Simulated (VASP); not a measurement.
**GaAs: GW quasiparticle gap**

Wanted: how far GW moves the Kohn-Sham levels of GaAs. The cell is of the zinc-blende type, one of the forms listed for this formula. The start is a cell from a database of measured crystal structures.

Program: VASP 6.6.1. Level of theory: PBE; plane waves and PAW (As_GW, Ga_d_GW), in the first sound run; inputs show where later runs differ. Results are calculated unless marked as measured.

**What experiment says.**

For GaAs, zincblende (semi-insulating GaAs(001) reference substrate, 300 K), “Evidence of valence band perturbations in GaAsN/GaAs(001): A combined variable-angle spectroscopic ellipsometry and modulated photoreflectance investigation” (2008, arxiv:0805.2212) gives, by modulated photoreflectance, low-field lineshape fit: band gap (direct gap E0 at Gamma from PR) 1.418 ± 0.005 eV.

## (1) Set-up

It takes space group F-43m (No. 216, cubic). The conventional cell has a = 5.654 Å, b = 5.654 Å, c = 5.654 Å, α = 90.00°, β = 90.00°, γ = 90.00°. Nearest to As lie 4 Ga at 2.45 Å. Nearest to Ga lie 4 As at 2.45 Å. Farther neighbours are not listed.

## (2) Ground state

The orbitals come from a self-consistent PBE run with a tight EDIFF and a narrow smearing. KPOINTS_OPT adds the bands along a path, which shows whether the mesh holds the band edges.

INCAR

```
SYSTEM = GaAs
PREC = Accurate
ENCUT = 430
EDIFF = 1E-08
NELM = 100
ISMEAR = 0
SIGMA = 0.01
LREAL = .FALSE.
ALGO = Normal
GGA = PE
NBANDS = 15
LORBIT = 11
LWAVE = .TRUE.
LCHARG = .FALSE.
KPAR = 8
```

POSCAR

```
GaAs
1.0
    0.0000000000      2.8268500000      2.8268500000
    2.8268500000      0.0000000000      2.8268500000
    2.8268500000      2.8268500000      0.0000000000
As Ga
1 1
Direct
    0.7500000000      0.7500000000      0.7500000000
    0.0000000000      0.0000000000      0.0000000000
```

KPOINTS

```
Automatic mesh
0
Gamma
6 6 6
0 0 0
```

KPOINTS_OPT

```
Line mode
12
Line-mode
Reciprocal
  0.00000000   0.00000000   0.00000000 GAMMA
  0.50000000   0.00000000   0.50000000 X

  0.50000000   0.00000000   0.50000000 X
  0.50000000   0.25000000   0.75000000 W

  0.50000000   0.25000000   0.75000000 W
  0.37500000   0.37500000   0.75000000 K

  0.37500000   0.37500000   0.75000000 K
  0.00000000   0.00000000   0.00000000 GAMMA

  0.00000000   0.00000000   0.00000000 GAMMA
  0.50000000   0.50000000   0.50000000 L

  0.50000000   0.50000000   0.50000000 L
  0.62500000   0.25000000   0.62500000 U

  0.62500000   0.25000000   0.62500000 U
  0.50000000   0.25000000   0.75000000 W

  0.50000000   0.25000000   0.75000000 W
  0.50000000   0.50000000   0.50000000 L

  0.50000000   0.50000000   0.50000000 L
  0.37500000   0.37500000   0.75000000 K

  0.62500000   0.25000000   0.62500000 U
  0.50000000   0.00000000   0.50000000 X
```

PAW data sets: As_GW and Ga_d_GW (PBE family, release 64).

On the command line:

```console
mpirun -np 8 vasp_std
```

Log:

```text
[banner, memory and clock lines left out]
running    8 mpi-ranks, on    1 nodes
 distrk:  each k-point on    1 cores,    8 groups
 distr:  one band on    1 cores,    1 groups

 POSCAR found type information on POSCAR AsGa
 POSCAR found :  2 types and       2 ions
|                                                                             |
|           W    W    AA    RRRRR   N    N  II  N    N   GGGG   !!!           |
|           W    W   A  A   R    R  NN   N  II  NN   N  G    G  !!!           |
|           W    W  A    A  R    R  N N  N  II  N N  N  G       !!!           |
|           W WW W  AAAAAA  RRRRR   N  N N  II  N  N N  G  GGG   !            |
|           WW  WW  A    A  R   R   N   NN  II  N   NN  G    G                |
|           W    W  A    A  R    R  N    N  II  N    N   GGGG   !!!           |
|                                                                             |
|     For optimal performance we recommend to set                             |
|       NCORE = 2 up to number-of-cores-per-socket                            |
|     NCORE specifies how many cores store one orbital (NPAR=cpu/NCORE).      |
|     This setting can greatly improve the performance of VASP for DFT.       |
|     The default, NCORE=1 might be grossly inefficient on modern             |
|     multi-core architectures or massively parallel machines. Do your        |
|     Unfortunately you need to use the default for GW and RPA                |
|     calculations (for HF NCORE is supported but not extensively tested      |
|     yet).                                                                   |
|                                                                             |

 LDA part: xc-table for (Slater+PW92), standard interpolation
 POSCAR, INCAR and KPOINTS ok, starting setup
 FFT: planning ... GRIDC
 FFT: planning ... GRID_SOFT
 FFT: planning ... GRID
 WAVECAR not read
 entering main loop
       N       E                     dE             d eps       ncg     rms          rms(c)
DAV:   1     0.114732714849E+03    0.11473E+03   -0.93519E+03   512   0.132E+03
DAV:   2    -0.214886507425E+01   -0.11688E+03   -0.11362E+03   536   0.298E+02
DAV:   3    -0.818407831453E+01   -0.60352E+01   -0.59902E+01   620   0.656E+01
DAV:   4    -0.838803304947E+01   -0.20395E+00   -0.20389E+00   678   0.138E+01
DAV:   5    -0.839002541383E+01   -0.19924E-02   -0.19923E-02   642   0.103E+00    0.415E+00
DAV:   6    -0.823677783985E+01    0.15325E+00   -0.27011E-01   769   0.113E+01    0.240E+00
DAV:   7    -0.821429607164E+01    0.22482E-01   -0.67554E-02   630   0.220E+00    0.773E-01
DAV:   8    -0.821532540263E+01   -0.10293E-02   -0.64406E-03   559   0.527E-01    0.118E-01
DAV:   9    -0.821566377605E+01   -0.33837E-03   -0.94976E-04   607   0.282E-01    0.452E-02
DAV:  10    -0.821579936161E+01   -0.13559E-03   -0.16137E-04   564   0.113E-01    0.839E-03
DAV:  11    -0.821581406721E+01   -0.14706E-04   -0.22260E-05   620   0.534E-02    0.313E-03
DAV:  12    -0.821581424750E+01   -0.18029E-06   -0.10659E-06   641   0.954E-03    0.929E-04
DAV:  13    -0.821581416331E+01    0.84190E-07   -0.96473E-08   631   0.340E-03    0.115E-04
DAV:  14    -0.821581418053E+01   -0.17218E-07   -0.54794E-09   478   0.550E-04    0.420E-05
DAV:  15    -0.821581418183E+01   -0.13006E-08   -0.78258E-10   408   0.341E-04
   1 F= -.82158142E+01 E0= -.82158142E+01  d E =-.805018E-16
 Start KPOINTS_OPT (optional k-point list driver)
k-point batch [1-16\120]
       N       E                     dE             ncg
DAV:   1     0.892711577034E+02   -0.59352E+04      535
DAV:   2    -0.177447363643E+04   -0.18637E+04      501
DAV:   3    -0.187639130103E+04   -0.10192E+03      662
DAV:   4    -0.187983645244E+04   -0.34452E+01      618
DAV:   5    -0.187991264702E+04   -0.76195E-01      714
DAV:   6    -0.187991441755E+04   -0.17705E-02      668
DAV:   7    -0.187991443702E+04   -0.19474E-04      700
DAV:   8    -0.187991443730E+04   -0.27734E-06      660
DAV:   9    -0.187991443731E+04   -0.10881E-07      579
DAV:  10    -0.187991443731E+04   -0.13495E-08      450
[...]
k-point batch [113-120\120]
       N       E                     dE             ncg
DAV:   1     0.497098700154E+04   -0.48001E+04      264
DAV:   2     0.403722796965E+04   -0.93376E+03      261
DAV:   3     0.398496271042E+04   -0.52265E+02      324
DAV:   4     0.398313818949E+04   -0.18245E+01      353
DAV:   5     0.398312197924E+04   -0.16210E-01      310
DAV:   6     0.398312147828E+04   -0.50096E-03      360
DAV:   7     0.398312147443E+04   -0.38450E-05      310
DAV:   8     0.398312147433E+04   -0.97250E-07      395
DAV:   9     0.398312147433E+04   -0.14725E-08      260
 writing wavefunctions
```

Wall time 10 s (8 MPI ranks of AMD EPYC 7R43, shared host); peak memory 1.1 GiB; 76 s of CPU time.

Lines that name or quote the potential files are left out of all logs, and their timing lines are given in words.

From OUTCAR (step 2):

```text
ion  position               nearest neighbor table
   1  0.750  0.750  0.750-   2 2.45   2 2.45   2 2.45   2 2.45
   2  0.000  0.000  0.000-   1 2.45   1 2.45   1 2.45   1 2.45

  LATTYP: Found a face centered cubic cell.
 ALAT       =     5.6537000000

 Subroutine GETGRP returns: Found 24 space group operations
 (whereof 24 operations were pure point group operations)

The static configuration has the point symmetry T_d .

 Found     16 irreducible k-points:

   k-points           NKPTS =     16   k-points in BZ     NKDIM =     16   number of bands    NBANDS=     15

   dimension x,y,z NGX =    28 NGY =   28 NGZ =   28
   dimension x,y,z NGXF=    56 NGYF=   56 NGZF=   56

   ENCUT  =  430.0 eV  31.60 Ry    5.62 a.u.   6.76  6.76  6.76*2*pi/ulx,y,z

   NELECT =      18.0000    total number of electrons

 k-points in reciprocal lattice and weights: Automatic mesh
   0.00000000  0.00000000  0.00000000       0.005
   0.16666667  0.00000000  0.00000000       0.037
   0.33333333  0.00000000  0.00000000       0.037
   0.50000000  0.00000000  0.00000000       0.019
   0.16666667  0.16666667  0.00000000       0.028
   0.33333333  0.16666667  0.00000000       0.111
   0.50000000  0.16666667  0.00000000       0.111
  -0.33333333  0.16666667  0.00000000       0.111
  -0.16666667  0.16666667  0.00000000       0.056
[...]
-0.33333333  0.33333333  0.16666667       0.111
  -0.33333333  0.50000000  0.16666667       0.056

 average (electrostatic) potential at core
       1 -50.4037       2 -66.4677

 E-fermi :   3.9088

 k-point     1 :       0.0000    0.0000    0.0000
  band No.  band energies     occupation
    ...
      5     -10.8823      2.00000
      6      -8.8725      2.00000
      7       3.8563      2.00000
      8       3.8563      2.00000
      9       3.8563      2.00000
     10       4.3623      0.00000
     11       7.5756      0.00000
     12       7.5756      0.00000
     13       7.5756      0.00000
     14      11.4429      0.00000
    ...

 k-point     2 :       0.1667    0.0000    0.0000
  band No.  band energies     occupation
    ...
      5     -10.8824      2.00000
      6      -8.5522      2.00000
      7       1.1406      2.00000
      8       3.4748      2.00000
      9       3.4748      2.00000
     10       5.4794      0.00000
     11       8.1227      0.00000
     12       8.1227      0.00000
     13       8.5306      0.00000
     14      12.7926      0.00000
    ...

 k-point     3 :       0.3333    0.0000    0.0000
  band No.  band energies     occupation
    ...
      5     -10.8806      2.00000
      6      -7.7250      2.00000
      7      -1.5267      2.00000
      8       2.9278      2.00000
      9       2.9279      2.00000
     10       5.0622      0.00000
     11       8.5407      0.00000
     12       8.5407      0.00000
     13      11.0984      0.00000
     14      12.6095      0.00000
    ...

  Total        0.9436634      0.9436634      0.9436634     -0.0000000     -0.0000000      0.0000000
  in kB       33.4648892     33.4648892     33.4648892     -0.0000000     -0.0000000      0.0000000
  external PRESSURE =      33.4648892 kB  Pullay stress =       0.0000000 kB

  energy-cutoff  :      430.00
  volume of cell :       45.18
      direct lattice vectors                 reciprocal lattice vectors
     0.000000000  2.826850000  2.826850000    -0.176875321  0.176875321  0.176875321
     2.826850000  0.000000000  2.826850000     0.176875321 -0.176875321  0.176875321
     2.826850000  2.826850000  0.000000000     0.176875321  0.176875321 -0.176875321

 POSITION                                       TOTAL-FORCE (eV/Angst)
 -----------------------------------------------------------------------------------
      4.24027      4.24027      4.24027        -0.000000      0.000000      0.000000
      0.00000      0.00000      0.00000         0.000000     -0.000000     -0.000000
 -----------------------------------------------------------------------------------
    total drift:                               -0.000015     -0.000015     -0.000015

  FREE ENERGIE OF THE ION-ELECTRON SYSTEM (eV)
  ---------------------------------------------------
  free  energy   TOTEN  =        -8.2158141818 eV

  energy  without entropy=       -8.2158141818  energy(sigma->0) =       -8.21581418

 total charge
# of ion       s       p       d       tot
------------------------------------------
    1        1.191   1.577   0.031   2.799
    2        0.873   0.803   9.948  11.624
--------------------------------------------------
tot          2.064   2.380   9.979  14.423

[... 3 further parts left out ...]
```

This step gave:

```yaml
free_energy_toten: -8.216 eV
fermi_energy: 3.909 eV
pressure: 3.346 GPa
least_gap_on_mesh_and_path: 0.5060 eV
least_direct_gap_on_mesh_and_path: 0.5060 eV
```

The highest empty bands on the path are converged less tightly, to about 0.1 eV. Electronic bands along the path, in eV, zero at the valence-band top; v1 is the highest filled band, c1 the lowest empty one:

```csv
point,v3,v2,v1,c1,c2,c3,c4
Γ,0.00,0.00,0.00,0.51,3.72,3.72,3.72
0.45 of the way,-3.72,-1.52,-1.52,2.12,3.32,6.22,6.22
X,-6.82,-2.68,-2.68,1.45,1.65,10.15,10.15
0.45 of the way,-6.75,-3.09,-3.00,2.38,2.58,8.40,8.58
W,-6.64,-3.54,-3.35,4.61,4.71,5.39,6.03
0.45 of the way,-6.63,-3.74,-2.85,3.10,4.71,6.48,6.91
K,-6.64,-3.86,-2.26,1.95,4.63,7.94,8.04
0.45 of the way,-4.90,-2.73,-0.82,2.73,5.00,5.00,5.61
Γ,0.00,0.00,0.00,0.51,3.72,3.72,3.72
0.45 of the way,-3.77,-0.60,-0.60,1.50,4.52,4.52,5.58
L,-6.64,-1.14,-1.14,0.99,4.62,4.62,7.75
0.45 of the way,-6.53,-2.83,-1.56,2.34,4.54,5.65,7.75
U,-6.64,-3.86,-2.26,1.95,4.63,7.94,8.04
0.45 of the way,-6.63,-3.78,-2.71,2.79,4.68,6.77,7.15
W,-6.64,-3.54,-3.35,4.61,4.71,5.39,6.03
0.45 of the way,-6.48,-3.38,-2.08,3.19,4.18,6.43,7.69
L,-6.64,-1.14,-1.14,0.99,4.62,4.62,7.75
0.55 of the way,-6.50,-3.19,-1.70,2.39,4.85,6.04,7.37
K,-6.64,-3.86,-2.26,1.95,4.63,7.94,8.04
jump to U,-6.64,-3.86,-2.26,1.95,4.63,7.94,8.04
0.55 of the way,-6.78,-3.13,-2.59,1.62,2.41,9.31,9.50
X,-6.82,-2.68,-2.68,1.45,1.65,10.15,10.15
```

Of the projections kept (As, Ga), the largest for each band there; the rest of the weight can lie on other orbitals:

```csv
point,v3,v2,v1,c1,c2,c3,c4
Γ,As 0.74,As 0.74,As 0.74,Ga 0.52,Ga 0.79,Ga 0.79,Ga 0.79
X,Ga 0.75,As 0.61,As 0.61,Ga 0.63,Ga 0.62,Ga 0.56,Ga 0.56
W,Ga 0.77,As 0.63,As 0.56,As 0.57,As 0.74,Ga 0.71,Ga 0.75
K,Ga 0.75,As 0.59,As 0.62,Ga 0.62,As 0.55,Ga 0.58,Ga 0.55
Γ,As 0.74,As 0.74,As 0.74,Ga 0.52,Ga 0.79,Ga 0.79,Ga 0.79
L,Ga 0.63,As 0.66,As 0.66,Ga 0.61,Ga 0.67,Ga 0.67,As 0.57
```

The electronic bands as a text plot (rows in eV, shown from -6.8 to 3.7 only):

```
    3.5 |++         +             +                 +
    3.1 |  +++      +  +
    2.6 |  ++ +           +++++                 +    ++        +
    2.2 |      ++  +    +      +            ++++          ++++
    1.7 | +  ++  ++      +      +   ++     +           +      +++
    1.3 |+     +++               + +  ++  +              +      +
    0.9 |                               ++              +
    0.4 |                         +
    0.0 |*                     *****
   -0.5 |**                   * *   **
   -0.9 |  *                 * * *    ***
   -1.3 | * *              **      *     ***           ****
   -1.8 |    *            *     *           **       *** * **
   -2.2 |  *  **        **    *     *      *  **    *     *  **
   -2.7 |       ***    *     * *            *   *     *        **
   -3.1 |   *      **       *        *           * * *     *   *
   -3.5 |           ****   *                 *   ****       * *
   -4.0 |               ***                   ***            *
   -4.4 |    *                *       *
   -4.8 |                    *
   -5.3 |     *             *          *
   -5.7 |      *           *
   -6.2 |       *         *             *
   -6.6 |        *********               ************************
         Γ       X    W  K        Γ      L     U  W     L   K|U X
```

The cell has a gap of 0.506 eV on mesh and path and a pressure of +3.3 GPa, which holds the misfit of the given cell and coordinates with this functional, and any error of cutoff, mesh and data sets. Spin-orbit coupling is left out, which can shift or reorder these edges.

## (3) Empty bands, pseudo set GW light

The next step needs empty bands that the ground-state run didn't converge, so the Hamiltonian is diagonalised exactly for NBANDS bands, in a single step. LOPTICS writes the k-derivatives of the orbitals (WAVEDER), which give the long-wavelength limit of the screening.

INCAR

```
SYSTEM = GaAs
PREC = Accurate
ENCUT = 430
ISMEAR = 0
SIGMA = 0.01
LREAL = .FALSE.
GGA = PE
NBANDS = 296
ALGO = Exact
NELM = 1
LWAVE = .TRUE.
LCHARG = .FALSE.
LOPTICS = .TRUE.
NEDOS = 1000
CSHIFT = 0.1
```

POSCAR is that of step 2.

KPOINTS is that of step 2.

On the command line:

```console
mpirun -np 8 vasp_std
```

Log:

```text
[banner, memory and clock lines left out]
running    8 mpi-ranks, on    1 nodes
 distrk:  each k-point on    8 cores,    1 groups
 distr:  one band on    1 cores,    8 groups

 POSCAR found type information on POSCAR AsGa
 POSCAR found :  2 types and       2 ions
 [... a notice as in an earlier step ...]

 LDA part: xc-table for (Slater+PW92), standard interpolation
 found WAVECAR, reading the header
  number of bands has changed, file:    15 present:   296
  trying to continue reading WAVECAR, but it might fail
 POSCAR, INCAR and KPOINTS ok, starting setup
 FFT: planning ... GRIDC
 FFT: planning ... GRID_SOFT
 FFT: planning ... GRID
 reading WAVECAR
 random initialization beyond band           15
 the WAVECAR file was read successfully
 initial charge from wavefunction
 entering main loop
       N       E                     dE             d eps       ncg     rms          rms(c)
DIA:   1    -0.821581418544E+01   -0.82158E+01    0.00000E+00     0   0.000E+00
   1 F= -.82158142E+01 E0= -.82158142E+01  d E =-.372857-159
 writing wavefunctions
 optical routines
 imaginary and real dielectric function
 recalculating local potential from charge density
 direction            1
 direction            2
 direction            3
```

The job ended after 11 s (8 MPI ranks; peak memory 1.1 GiB; 80 s of CPU time).

Parts of OUTCAR (step 3):

```text
The static configuration has the point symmetry T_d .

 Found     16 irreducible k-points:

   k-points           NKPTS =     16   k-points in BZ     NKDIM =     16   number of bands    NBANDS=    296

   NELECT =      18.0000    total number of electrons

 E-fermi :   4.0454

 k-point     3 :       0.3333    0.0000    0.0000
  band No.  band energies     occupation
    ...
      5     -10.8806      2.00000
      6      -7.7250      2.00000
      7      -1.5267      2.00000
      8       2.9279      2.00000
      9       2.9279      2.00000
     10       5.0622      0.00000
     11       8.5407      0.00000
     12       8.5407      0.00000
     13      11.0984      0.00000
     14      12.6095      0.00000
    ...

 k-point     5 :       0.1667    0.1667    0.0000
  band No.  band energies     occupation
    ...
      5     -10.8789      2.00000
      6      -8.4453      2.00000
      7       1.1444      2.00000
      8       2.8413      2.00000
      9       2.8413      2.00000
     10       6.3609      0.00000
     11       6.9640      0.00000
     12       9.1235      0.00000
     13       9.1235      0.00000
     14      11.3166      0.00000
    ...

  Total        0.9427196      0.9427196      0.9427196      0.0000000      0.0000000     -0.0000000
  in kB       33.4314194     33.4314194     33.4314194      0.0000000      0.0000000     -0.0000000
  external PRESSURE =      33.4314194 kB  Pullay stress =       0.0000000 kB

 POSITION                                       TOTAL-FORCE (eV/Angst)
 -----------------------------------------------------------------------------------
      4.24027      4.24027      4.24027         0.000000      0.000000      0.000000
      0.00000      0.00000      0.00000        -0.000000     -0.000000     -0.000000
 -----------------------------------------------------------------------------------
    total drift:                               -0.000015     -0.000015     -0.000015

  FREE ENERGIE OF THE ION-ELECTRON SYSTEM (eV)
  ---------------------------------------------------
  free  energy   TOTEN  =        -8.2158141854 eV

  energy  without entropy=       -8.2158141854  energy(sigma->0) =       -8.21581419

 plasma frequency squared (from intraband transitions) (eV^2)
  --------------------------------------------------------------------------------------
       0.000      -0.000      -0.000
       0.000       0.000      -0.000
       0.000       0.000       0.000

[... 11 parts as in an earlier step ...]

[... 1 further part left out ...]
```

The gap is read on the k-mesh alone, so it is an upper bound where the band edges lie off the mesh.

Numbers from this step:

```
gap on the k-mesh              : 0.5060 eV
least direct gap on the k-mesh : 0.5060 eV
```

WAVECAR now holds 296 bands for 18 electrons. Its independent-particle dielectric tensor has xx, yy, zz = 53.7, 53.7, 53.7 on this mesh, which isn't tested for convergence in mesh or bands and lacks local fields. A value this large is set by the few k points at the smallest gap, and it enters the screening of any GW step.

(Part 1 of 3 ends here.)

[Lines on the potential files, build, host, timing and source positions are cut from VASP's logs without a mark.]

[Logs are printed without paths, hosts, clocks, repeated set-up lines and the standing remarks that a program may print on its own settings, such as how far it seeks lower states.]

[Hosts, paths, dates, database ids (printed as entryN), source tags and the programs' standing remarks are cut or masked in the printed files.]

[Pressures printed for these runs are not shown converged in the cutoff: they can be off by several GPa and have the wrong sign.]

[In band tables of VASP the shares of atoms and orbitals are scaled to a sum of 1 inside the atoms' spheres.]
